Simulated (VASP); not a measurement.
# YTe (P-6m2) in VASP: notebook

Runs on YTe. Level: PBEsol. Tasks: single point.

Program: VASP 6.6.1. These are calculated values, not measurements. Logs are shortened: lines on timing, memory, paths and dates and some standing lists are left out, and cuts for length are marked.

## (1) The cell of the first run

The structure is hexagonal, space group P-6m2 (No. 187). Conventional cell: a = 3.996 Å, b = 3.996 Å, c = 3.950 Å, α = 90.00°, β = 90.00°, γ = 120.00°. Y (site symmetry -6m2) has 6 Te at 3.04 Å and 8 Y at 3.95 to 4.00 Å within 4.0 Å. Within 4.0 Å of Te (site symmetry -6m2) lie 6 Y at 3.04 Å and 8 Te at 3.95 to 4.00 Å.

## (2) Single point, PBEsol

INCAR

```
PREC     = Accurate       # precision mode
ENCUT    = 520            # plane-wave cutoff, eV
EDIFF    = 1E-6           # SCF threshold, eV
ISMEAR   = 0              # smearing method
SIGMA    = 0.1            # smearing width, eV
LREAL    = F              # projectors in reciprocal space
LASPH    = T              # aspherical terms in the spheres
NELM     = 60             # most SCF steps
ALGO     = Normal         # electronic algorithm
ISIF     = 2              # what is computed and relaxed
LWAVE    = F              # write WAVECAR
LCHARG   = F              # write CHGCAR
GGA      = PS             # functional
NBANDS   = 16             # bands
```

KPOINTS

```
Automatic mesh
0
Gamma
  12 12 10
```

POSCAR

```
YTe
1.0
    3.9964587666      0.0000000000      0.0000000000
   -1.9982293833      3.4610348170      0.0000000000
    0.0000000000      0.0000000000      3.9503309772
Y Te
1 1
Direct
    0.3333333333      0.6666666667      0.0000000000
    0.6666666667      0.3333333333      0.5000000000
```

Potentials or basis: VASP PAW PBE potentials, release 64 (Y_sv, Te).

Launch:

```
cat potpaw_PBE.64/Y_sv/POTCAR potpaw_PBE.64/Te/POTCAR > POTCAR
mpirun -np 1 vasp_std > vasp.out
```

OUTCAR:

```text
PREC = Accurate
   ENCUT = 520
   EDIFF = 1E-6
   ISMEAR = 0
   LREAL = F
   LASPH = T
   NELM = 60
   ISIF = 2
   GGA = PS

 ion  position               nearest neighbor table
   1  0.333  0.667  0.000-   2 3.04   2 3.04   2 3.04   2 3.04   2 3.04   2 3.04
   2  0.667  0.333  0.500-   1 3.04   1 3.04   1 3.04   1 3.04   1 3.04   1 3.04

  LATTYP: Found a hexagonal cell.
 ALAT       =     3.9964587666
 C/A-ratio  =     0.9884578343

  Lattice vectors:

 A1 = (   3.9964587666,   0.0000000000,   0.0000000000)
 A2 = (  -1.9982293833,   3.4610348170,   0.0000000000)
 A3 = (   0.0000000000,   0.0000000000,   3.9503309772)

Analysis of symmetry for initial positions (statically):
=====================================================================
 Subroutine PRICEL returns:
 Original cell was already a primitive cell.

 Routine SETGRP: Setting up the symmetry group for a
 hexagonal supercell.

 Subroutine GETGRP returns: Found 12 space group operations
 (whereof 12 operations were pure point group operations)
 out of a pool of 24 trial point group operations.

The static configuration has the point symmetry D_3h.

Analysis of symmetry for dynamics (positions and initial velocities):
=====================================================================
 Subroutine PRICEL returns:
 Original cell was already a primitive cell.

 Routine SETGRP: Setting up the symmetry group for a
 hexagonal supercell.

 Subroutine GETGRP returns: Found 12 space group operations
 (whereof 12 operations were pure point group operations)
 out of a pool of 24 trial point group operations.

The dynamic configuration has the point symmetry D_3h.

 Subroutine INISYM returns: Found 12 space group operations
 (whereof 12 operations are pure point group operations),
 and found     1 'primitive' translations

----------------------------------------------------------------------------------------

                                     Primitive cell

  volume of cell :      54.6405

  direct lattice vectors                    reciprocal lattice vectors
     3.996458767  0.000000000  0.000000000     0.250221523  0.144465464  0.000000000
    -1.998229383  3.461034817  0.000000000     0.000000000  0.288930928  0.000000000
     0.000000000  0.000000000  3.950330977     0.000000000  0.000000000  0.253143346

  length of vectors
     3.996458767  3.996458767  3.950330977     0.288930928  0.288930928  0.253143346

  position of ions in fractional coordinates (direct lattice)
     0.333333333  0.666666667  0.000000000
     0.666666667  0.333333333  0.500000000

  ion indices of the primitive-cell ions
   primitive index   ion index
                 1           1
                 2           2

----------------------------------------------------------------------------------------

 KPOINTS: Automatic mesh

Automatic generation of k-mesh.
 Grid dimensions read from file:
 generate k-points for:   12   12   10

 Generating k-lattice:

  Cartesian coordinates                     Fractional coordinates (reciprocal lattice)
     0.020851794  0.012038789  0.000000000     0.083333333  0.000000000  0.000000000
     0.000000000  0.024077577  0.000000000     0.000000000  0.083333333  0.000000000
     0.000000000  0.000000000  0.025314335     0.000000000  0.000000000  0.100000000

  Length of vectors
     0.024077577  0.024077577  0.025314335

  Shift w.r.t. Gamma in fractional coordinates (k-lattice)
     0.000000000  0.000000000  0.000000000

 Subroutine IBZKPT returns following result:
 ===========================================

 Found    114 irreducible k-points:

 Following reciprocal coordinates:
            Coordinates               Weight
  0.000000  0.000000  0.000000      1.000000
  0.083333  0.000000  0.000000      6.000000
  0.166667 -0.000000  0.000000      6.000000
  0.250000  0.000000  0.000000      6.000000
  0.333333  0.000000  0.000000      6.000000
  0.416667 -0.000000  0.000000      6.000000
[... 16 lines left out ...]
  0.250000  0.000000  0.100000     12.000000
  0.333333  0.000000  0.100000     12.000000
[... 43 lines left out ...]

 val. band max:        6.4433041535   @ k =   0.2500   0.1667   0.0000
 cond. band min:       6.4588857811   @ k =   0.2500   0.0000   0.4000
 fundamental gap:      0.0155816276
 Fermi energy:         6.4520118314

 k-point     1 :       0.0000    0.0000    0.0000
  band No.  band energies     occupation
      1     -36.3647      2.00000
      2     -16.3852      2.00000
      3     -16.3659      2.00000
      4     -16.3659      2.00000
      5      -6.2728      2.00000
      6       4.3032      2.00000
[... 8 lines left out ...]
     15      12.6704      0.00000
     16      13.6856      0.00000

 k-point     2 :       0.0833    0.0000    0.0000
  band No.  band energies     occupation
      1     -36.3639      2.00000
      2     -16.3829      2.00000
      3     -16.3805      2.00000
      4     -16.3690      2.00000
      5      -6.2074      2.00000
      6       3.9358      2.00000
[... 8 lines left out ...]
     15      12.6835      0.00000
     16      13.9502      0.00000

 k-point     3 :       0.1667   -0.0000    0.0000
  band No.  band energies     occupation
      1     -36.3616      2.00000
      2     -16.4202      2.00000
      3     -16.3775      2.00000
      4     -16.3767      2.00000
      5      -6.0223      2.00000
      6       3.1536      2.00000
[... 8 lines left out ...]
     15      12.7763      0.00000
     16      14.6575      0.00000

 k-point     4 :       0.2500    0.0000    0.0000
  band No.  band energies     occupation
      1     -36.3584      2.00000
      2     -16.4735      2.00000
      3     -16.3890      2.00000
      4     -16.3681      2.00000
      5      -5.7510      2.00000
      6       2.3094      2.00000
[... 8 lines left out ...]
     15      13.2944      0.00000
     16      14.8015      0.00000
[... 324 lines left out ...]
 k-point    22 :       0.1667   -0.0000    0.1000
  band No.  band energies     occupation
      1     -36.3608      2.00000
      2     -16.4191      2.00000
      3     -16.3939      2.00000
      4     -16.3758      2.00000
      5      -5.9499      2.00000
      6       3.1916      2.00000
[... 8 lines left out ...]
     15      12.5837      0.00000
     16      14.4131      0.00000

 k-point    23 :       0.2500    0.0000    0.1000
  band No.  band energies     occupation
      1     -36.3577      2.00000
      2     -16.4709      2.00000
      3     -16.3872      2.00000
      4     -16.3850      2.00000
      5      -5.6934      2.00000
      6       2.3566      2.00000
[... 8 lines left out ...]
     15      12.8824      0.00000
     16      14.5508      0.00000

 k-point    24 :       0.3333    0.0000    0.1000
  band No.  band energies     occupation
      1     -36.3545      2.00000
      2     -16.5223      2.00000
      3     -16.3985      2.00000
      4     -16.3757      2.00000
      5      -5.4117      2.00000
      6       1.6293      2.00000
[... 8 lines left out ...]
     15      13.0649      0.00000
     16      14.7806      0.00000

 [... further k-points ...]

------------------------ aborting loop because EDIFF is reached ----------------------------------------

  FORCE on cell =-STRESS in cart. coord.  units (eV):
  Direction    XX          YY          ZZ          XY          YZ          ZX
  --------------------------------------------------------------------------------------
  -------------------------------------------------------------------------------------
  Total        0.8405759      0.8405759      1.1353183      0.0000000      0.0000000      0.0000000
  in kB       24.6474906     24.6474906     33.2899726      0.0000000      0.0000000      0.0000000
  external PRESSURE =      27.5283179 kB  Pullay stress =       0.0000000 kB

 VOLUME and BASIS-vectors are now :
 -----------------------------------------------------------------------------
  energy-cutoff  :      520.00
  volume of cell :       54.64
      direct lattice vectors                 reciprocal lattice vectors
     3.996458767  0.000000000  0.000000000     0.250221523  0.144465464  0.000000000
    -1.998229383  3.461034817  0.000000000     0.000000000  0.288930928  0.000000000
     0.000000000  0.000000000  3.950330977     0.000000000  0.000000000  0.253143346

 POSITION                                       TOTAL-FORCE (eV/Angst)
 -----------------------------------------------------------------------------------
     -0.00000      2.30736      0.00000        -0.000000     -0.000000      0.000000
      1.99823      1.15368      1.97517         0.000000      0.000000      0.000000
 -----------------------------------------------------------------------------------
    total drift:                                0.000000     -0.000000     -0.000000

  FREE ENERGIE OF THE ION-ELECTRON SYSTEM (eV)
  ---------------------------------------------------
  free  energy   TOTEN  =       -13.0462401432 eV

  energy  without entropy=      -13.0332307228  energy(sigma->0) =      -13.03973543
```

Run time: 94 s. Hardware: 1 thread of Oxide Virtual Turin-like, shared host; peak memory 0.24 GiB.

Results:

| Quantity | Value |
| --- | --- |
| Free energy | -13.0462 eV |
| Pressure | 2.8 GPa |
| Band gap on the k mesh | zero (an odd number of electrons rules out a gap without spin polarisation) |

Levels at points of the mesh, in eV from the Fermi level:
| k point | band 6 | band 7 | band 8 | band 9 | band 10 | band 11 | band 12 | band 13 |
| --- | --- | --- | --- | --- | --- | --- | --- | --- |
| (0.00, 0.00, 0.00) | -2.15 | -2.15 | -1.85 | -1.18 | 2.09 | 2.65 | 2.65 | 3.35 |
| (0.50, 0.00, 0.00) | -5.57 | -2.66 | -2.04 | -0.86 | 2.17 | 3.48 | 3.56 | 3.73 |
| (0.00, 0.00, 0.50) | -6.06 | -1.64 | -1.64 | 0.97 | 0.97 | 2.59 | 2.59 | 2.97 |
| (0.50, 0.00, 0.50) | -4.66 | -4.45 | -3.01 | -0.16 | 2.87 | 3.54 | 3.88 | 4.30 |

Caveat: the PAW data sets were made with another functional, which shifts forces and pressure a little; spin-orbit coupling is left out, which moves the levels of the heavy elements.

## (3) Single point, PBEsol

This run uses another cell than the first one, of 28.51 Å³/atom.

INCAR

```
PREC = Accurate
ENCUT = 520
EDIFF = 1E-7
ISMEAR = 0
SIGMA = 0.1
LREAL = False
LASPH = True
NELM = 100
ALGO = Normal
ISIF = 2
LWAVE = False
LCHARG = False
GGA = PS
NBANDS = 16
```

KPOINTS is that of step 2.

POSCAR

```
YTe
1.0
    4.0535587492      0.0000000000      0.0000000000
   -2.0267793746      3.5104848525      0.0000000000
    0.0000000000      0.0000000000      4.0067719023
Y Te
1 1
Direct
    0.3333333333      0.6666666667      0.0000000000
    0.6666666667      0.3333333333      0.5000000000
```

Potentials or basis: VASP PAW PBE potentials, release 64 (Y_sv, Te).

Launch:

```
cat potpaw_PBE.64/Y_sv/POTCAR potpaw_PBE.64/Te/POTCAR > POTCAR
mpirun -np 1 vasp_std > vasp.out
```

It took 91 s on 1 thread of Oxide Virtual Turin-like, shared host; peak memory 0.24 GiB.

Results (log left out):

```
Free energy            : -13.0626 eV
Pressure               : -0.4 GPa
Band gap on the k mesh : zero (an odd number of electrons rules out a gap without spin polarisation)
```

Levels at points of the mesh, in eV from the Fermi level:
| k point | band 5 | band 6 | band 7 | band 8 | band 9 | band 10 | band 11 | band 12 | band 13 | band 14 |
| --- | --- | --- | --- | --- | --- | --- | --- | --- | --- | --- |
| (0.00, 0.00, 0.00) | -12.59 | -2.14 | -2.14 | -1.92 | -1.11 | 1.82 | 2.53 | 2.53 | 3.16 | 3.16 |
| (0.50, 0.00, 0.00) | -11.53 | -5.45 | -2.64 | -2.08 | -0.79 | 2.08 | 3.26 | 3.39 | 3.52 | 3.70 |
| (0.00, 0.00, 0.50) | -11.62 | -5.93 | -1.67 | -1.67 | 0.94 | 0.94 | 2.49 | 2.49 | 2.81 | 4.36 |
| (0.50, 0.00, 0.50) | -11.34 | -4.58 | -4.37 | -2.96 | -0.19 | 2.71 | 3.36 | 3.66 | 4.04 | 5.45 |

Caveat: the PAW data sets were made with another functional, which shifts forces and pressure a little; spin-orbit coupling is left out, which moves the levels of the heavy elements.

## (4) Single point, PBEsol

This run uses another cell than the first one, of 29.70 Å³/atom.

INCAR

```
ALGO = Normal
EDIFF = 1E-6
ENCUT = 520
GGA = PS
ISIF = 2
ISMEAR = 0
LASPH = True
LCHARG = False
LREAL = False
LWAVE = False
NBANDS = 16
NELM = 60
PREC = Accurate
SIGMA = 0.1
```

KPOINTS

```
k-points
0
Gamma
  12 12 10
```

POSCAR

```
YTe
1.0
    4.1090938522      0.0000000000      0.0000000000
   -2.0545469261      3.5585796626      0.0000000000
    0.0000000000      0.0000000000      4.0616660100
Y Te
1 1
Direct
    0.3333333333      0.6666666667      0.0000000000
    0.6666666667      0.3333333333      0.5000000000
```

Launch:

```
cat potpaw_PBE.64/Y_sv/POTCAR potpaw_PBE.64/Te/POTCAR > POTCAR
mpirun -np 1 vasp_std > vasp.out
```

Wall time 95 s (1 thread of Oxide Virtual Turin-like, shared host); peak memory 0.25 GiB.

The run converged. Its results:

```yaml
Free_energy: -13.0381 eV
Pressure: -2.9 GPa
Band_gap_on_the_k_mesh: zero (an odd number of electrons rules out a gap without spin polarisation)
```

Stress tensor (GPa, compression positive):
```
-2.65  0.00  0.00
 0.00 -2.65  0.00
 0.00  0.00 -3.28
```

Levels at points of the mesh, in eV from the Fermi level:
```tsv
k point	band 6	band 7	band 8	band 9	band 10	band 11	band 12	band 13
(0.00, 0.00, 0.00)	-2.14	-2.14	-1.97	-1.06	1.57	2.42	2.42	2.99
(0.50, 0.00, 0.00)	-5.32	-2.62	-2.12	-0.73	1.98	3.05	3.22	3.33
(0.00, 0.00, 0.50)	-5.80	-1.69	-1.69	0.90	0.90	2.39	2.39	2.66
(0.50, 0.00, 0.50)	-4.51	-4.29	-2.91	-0.21	2.56	3.19	3.46	3.81
```

Caveat: the PAW data sets were made with another functional, which shifts forces and pressure a little; spin-orbit coupling is left out, which moves the levels of the heavy elements.

## (5) Single point, PBEsol

This run uses another cell than the first one, of 30.88 Å³/atom.

INCAR

```
SYSTEM = YTe
PREC = Accurate ; ENCUT = 520
EDIFF = 1E-6 ; ISMEAR = 0
SIGMA = 0.1 ; LREAL = .FALSE.
LASPH = .TRUE. ; NELM = 100
ALGO = Normal ; ISIF = 2
LWAVE = .FALSE. ; LCHARG = .TRUE.
GGA = PS ; LELF = .TRUE.
LVHAR = .TRUE. ; NBANDS = 16
```

KPOINTS

```
Automatic mesh
0
G
  12 12 10
  0 0 0
```

POSCAR

```
YTe
1.0
    4.1631670776      0.0000000000      0.0000000000
   -2.0815835388      3.6054084494      0.0000000000
    0.0000000000      0.0000000000      4.1151151132
Y Te
1 1
Direct
    0.3333333333      0.6666666667      0.0000000000
    0.6666666667      0.3333333333      0.5000000000
```

Launch:

```
cat potpaw_PBE.64/Y_sv/POTCAR potpaw_PBE.64/Te/POTCAR > POTCAR
mpirun -np 1 vasp_std > vasp.out
```

Run time: 78 s. Hardware: 1 thread of Oxide Virtual Turin-like, shared host; peak memory 0.25 GiB.

The run converged. Its results:

```yaml
Free_energy: -12.9809 eV
Pressure: -4.8 GPa
Band_gap_on_the_k_mesh: zero (an odd number of electrons rules out a gap without spin polarisation)
```

Stress tensor (GPa, compression positive):
```
-4.44  0.00  0.00
 0.00 -4.44  0.00
 0.00  0.00 -5.58
```

Levels at points of the mesh, in eV from the Fermi level:
```tsv
k point	band 5	band 6	band 7	band 8	band 9	band 10	band 11	band 12	band 13	band 14
(0.00, 0.00, 0.00)	-12.33	-2.13	-2.13	-2.02	-1.01	1.34	2.30	2.30	2.84	2.84
(0.50, 0.00, 0.00)	-11.46	-5.21	-2.59	-2.14	-0.68	1.89	2.86	3.07	3.15	3.38
(0.00, 0.00, 0.50)	-11.55	-5.68	-1.71	-1.71	0.87	0.87	2.30	2.30	2.52	3.92
(0.50, 0.00, 0.50)	-11.26	-4.43	-4.21	-2.86	-0.22	2.42	3.03	3.26	3.60	4.85
```

Caveat: the cell stands under tension; the PAW data sets were made with another functional, which shifts forces and pressure a little; spin-orbit coupling is left out, which moves the levels of the heavy elements.

## (6) Single point, PBEsol

This run uses another cell than the first one, of 32.67 Å³/atom.

INCAR

```
SYSTEM = YTe
  PREC = Accurate
  ENCUT = 520
  EDIFF = 1E-6
  ISMEAR = 0
  SIGMA = 0.1
  LREAL = .False.
  LASPH = .True.
  NELM = 60
  ALGO = Fast
  ISIF = 2
  LWAVE = .False.
  LCHARG = .False.
  GGA = PS
  NBANDS = 16
```

KPOINTS

```
Automatic mesh
0
Gamma
  12 12 10
  0 0 0
```

POSCAR

```
YTe
1.0
    4.2417358762      0.0000000000      0.0000000000
   -2.1208679381      3.6734510249      0.0000000000
    0.0000000000      0.0000000000      4.1927770577
Y Te
1 1
Direct
    0.3333333333      0.6666666667      0.0000000000
    0.6666666667      0.3333333333      0.5000000000
```

Potentials or basis: VASP PAW PBE potentials, release 64 (Y_sv, Te).

Launch:

```
cat potpaw_PBE.64/Y_sv/POTCAR potpaw_PBE.64/Te/POTCAR > POTCAR
mpirun -np 1 vasp_std > vasp.out
```

Run time: 2.6 min. Hardware: 1 thread of Oxide Virtual Turin-like, shared host; peak memory 0.26 GiB.

Results (log left out):

```
Free energy            : -12.8479 eV
Pressure               : -7.0 GPa
Band gap on the k mesh : zero (an odd number of electrons rules out a gap without spin polarisation)
```

Stress tensor (GPa, compression positive):
```
-6.46  0.00  0.00
 0.00 -6.46  0.00
 0.00  0.00 -8.16
```

Levels at points of the mesh, in eV from the Fermi level:
```tsv
k point	band 5	band 6	band 7	band 8	band 9	band 10	band 11	band 12	band 13	band 14
(0.00, 0.00, 0.00)	-12.16	-2.11	-2.11	-2.06	-0.96	1.04	2.15	2.15	2.62	2.62
(0.50, 0.00, 0.00)	-11.40	-5.04	-2.55	-2.16	-0.61	1.77	2.59	2.86	2.91	3.16
(0.00, 0.00, 0.50)	-11.49	-5.51	-1.73	-1.73	0.83	0.83	2.17	2.17	2.32	3.63
(0.50, 0.00, 0.50)	-11.20	-4.32	-4.10	-2.79	-0.24	2.22	2.81	3.00	3.31	4.46
```

Caveat: the cell stands under tension; the PAW data sets were made with another functional, which shifts forces and pressure a little; spin-orbit coupling is left out, which moves the levels of the heavy elements.

## (7) The runs side by side

```tsv
cell	gap on the mesh (eV)	pressure (GPa)
a = 3.996, b = 3.996, c = 3.950 Å, angles 90.0, 90.0, 120.0°, 2 atoms	none	2.8
a = 4.054, b = 4.054, c = 4.007 Å, angles 90.0, 90.0, 120.0°, 2 atoms	none	-0.4
a = 4.109, b = 4.109, c = 4.062 Å, angles 90.0, 90.0, 120.0°, 2 atoms	none	-2.9
a = 4.163, b = 4.163, c = 4.115 Å, angles 90.0, 90.0, 120.0°, 2 atoms	none	-4.8
a = 4.242, b = 4.242, c = 4.193 Å, angles 90.0, 90.0, 120.0°, 2 atoms	none	-7.0
```

Alike in all rows: task single point; level PBEsol; potentials or basis VASP PAW PBE potentials, release 64 (Y_sv, Te); no spin polarisation; k mesh 12 × 12 × 10; cutoff (eV) 520; smearing gaussian 0.1 eV.

Caveats: the PAW data sets were made with another functional, which shifts forces and pressure a little; spin-orbit coupling is left out, which moves the levels of the heavy elements; the cell stands under tension (at least some runs).

Total energies depend on the potentials used, so only differences within one code and one set of settings carry meaning.
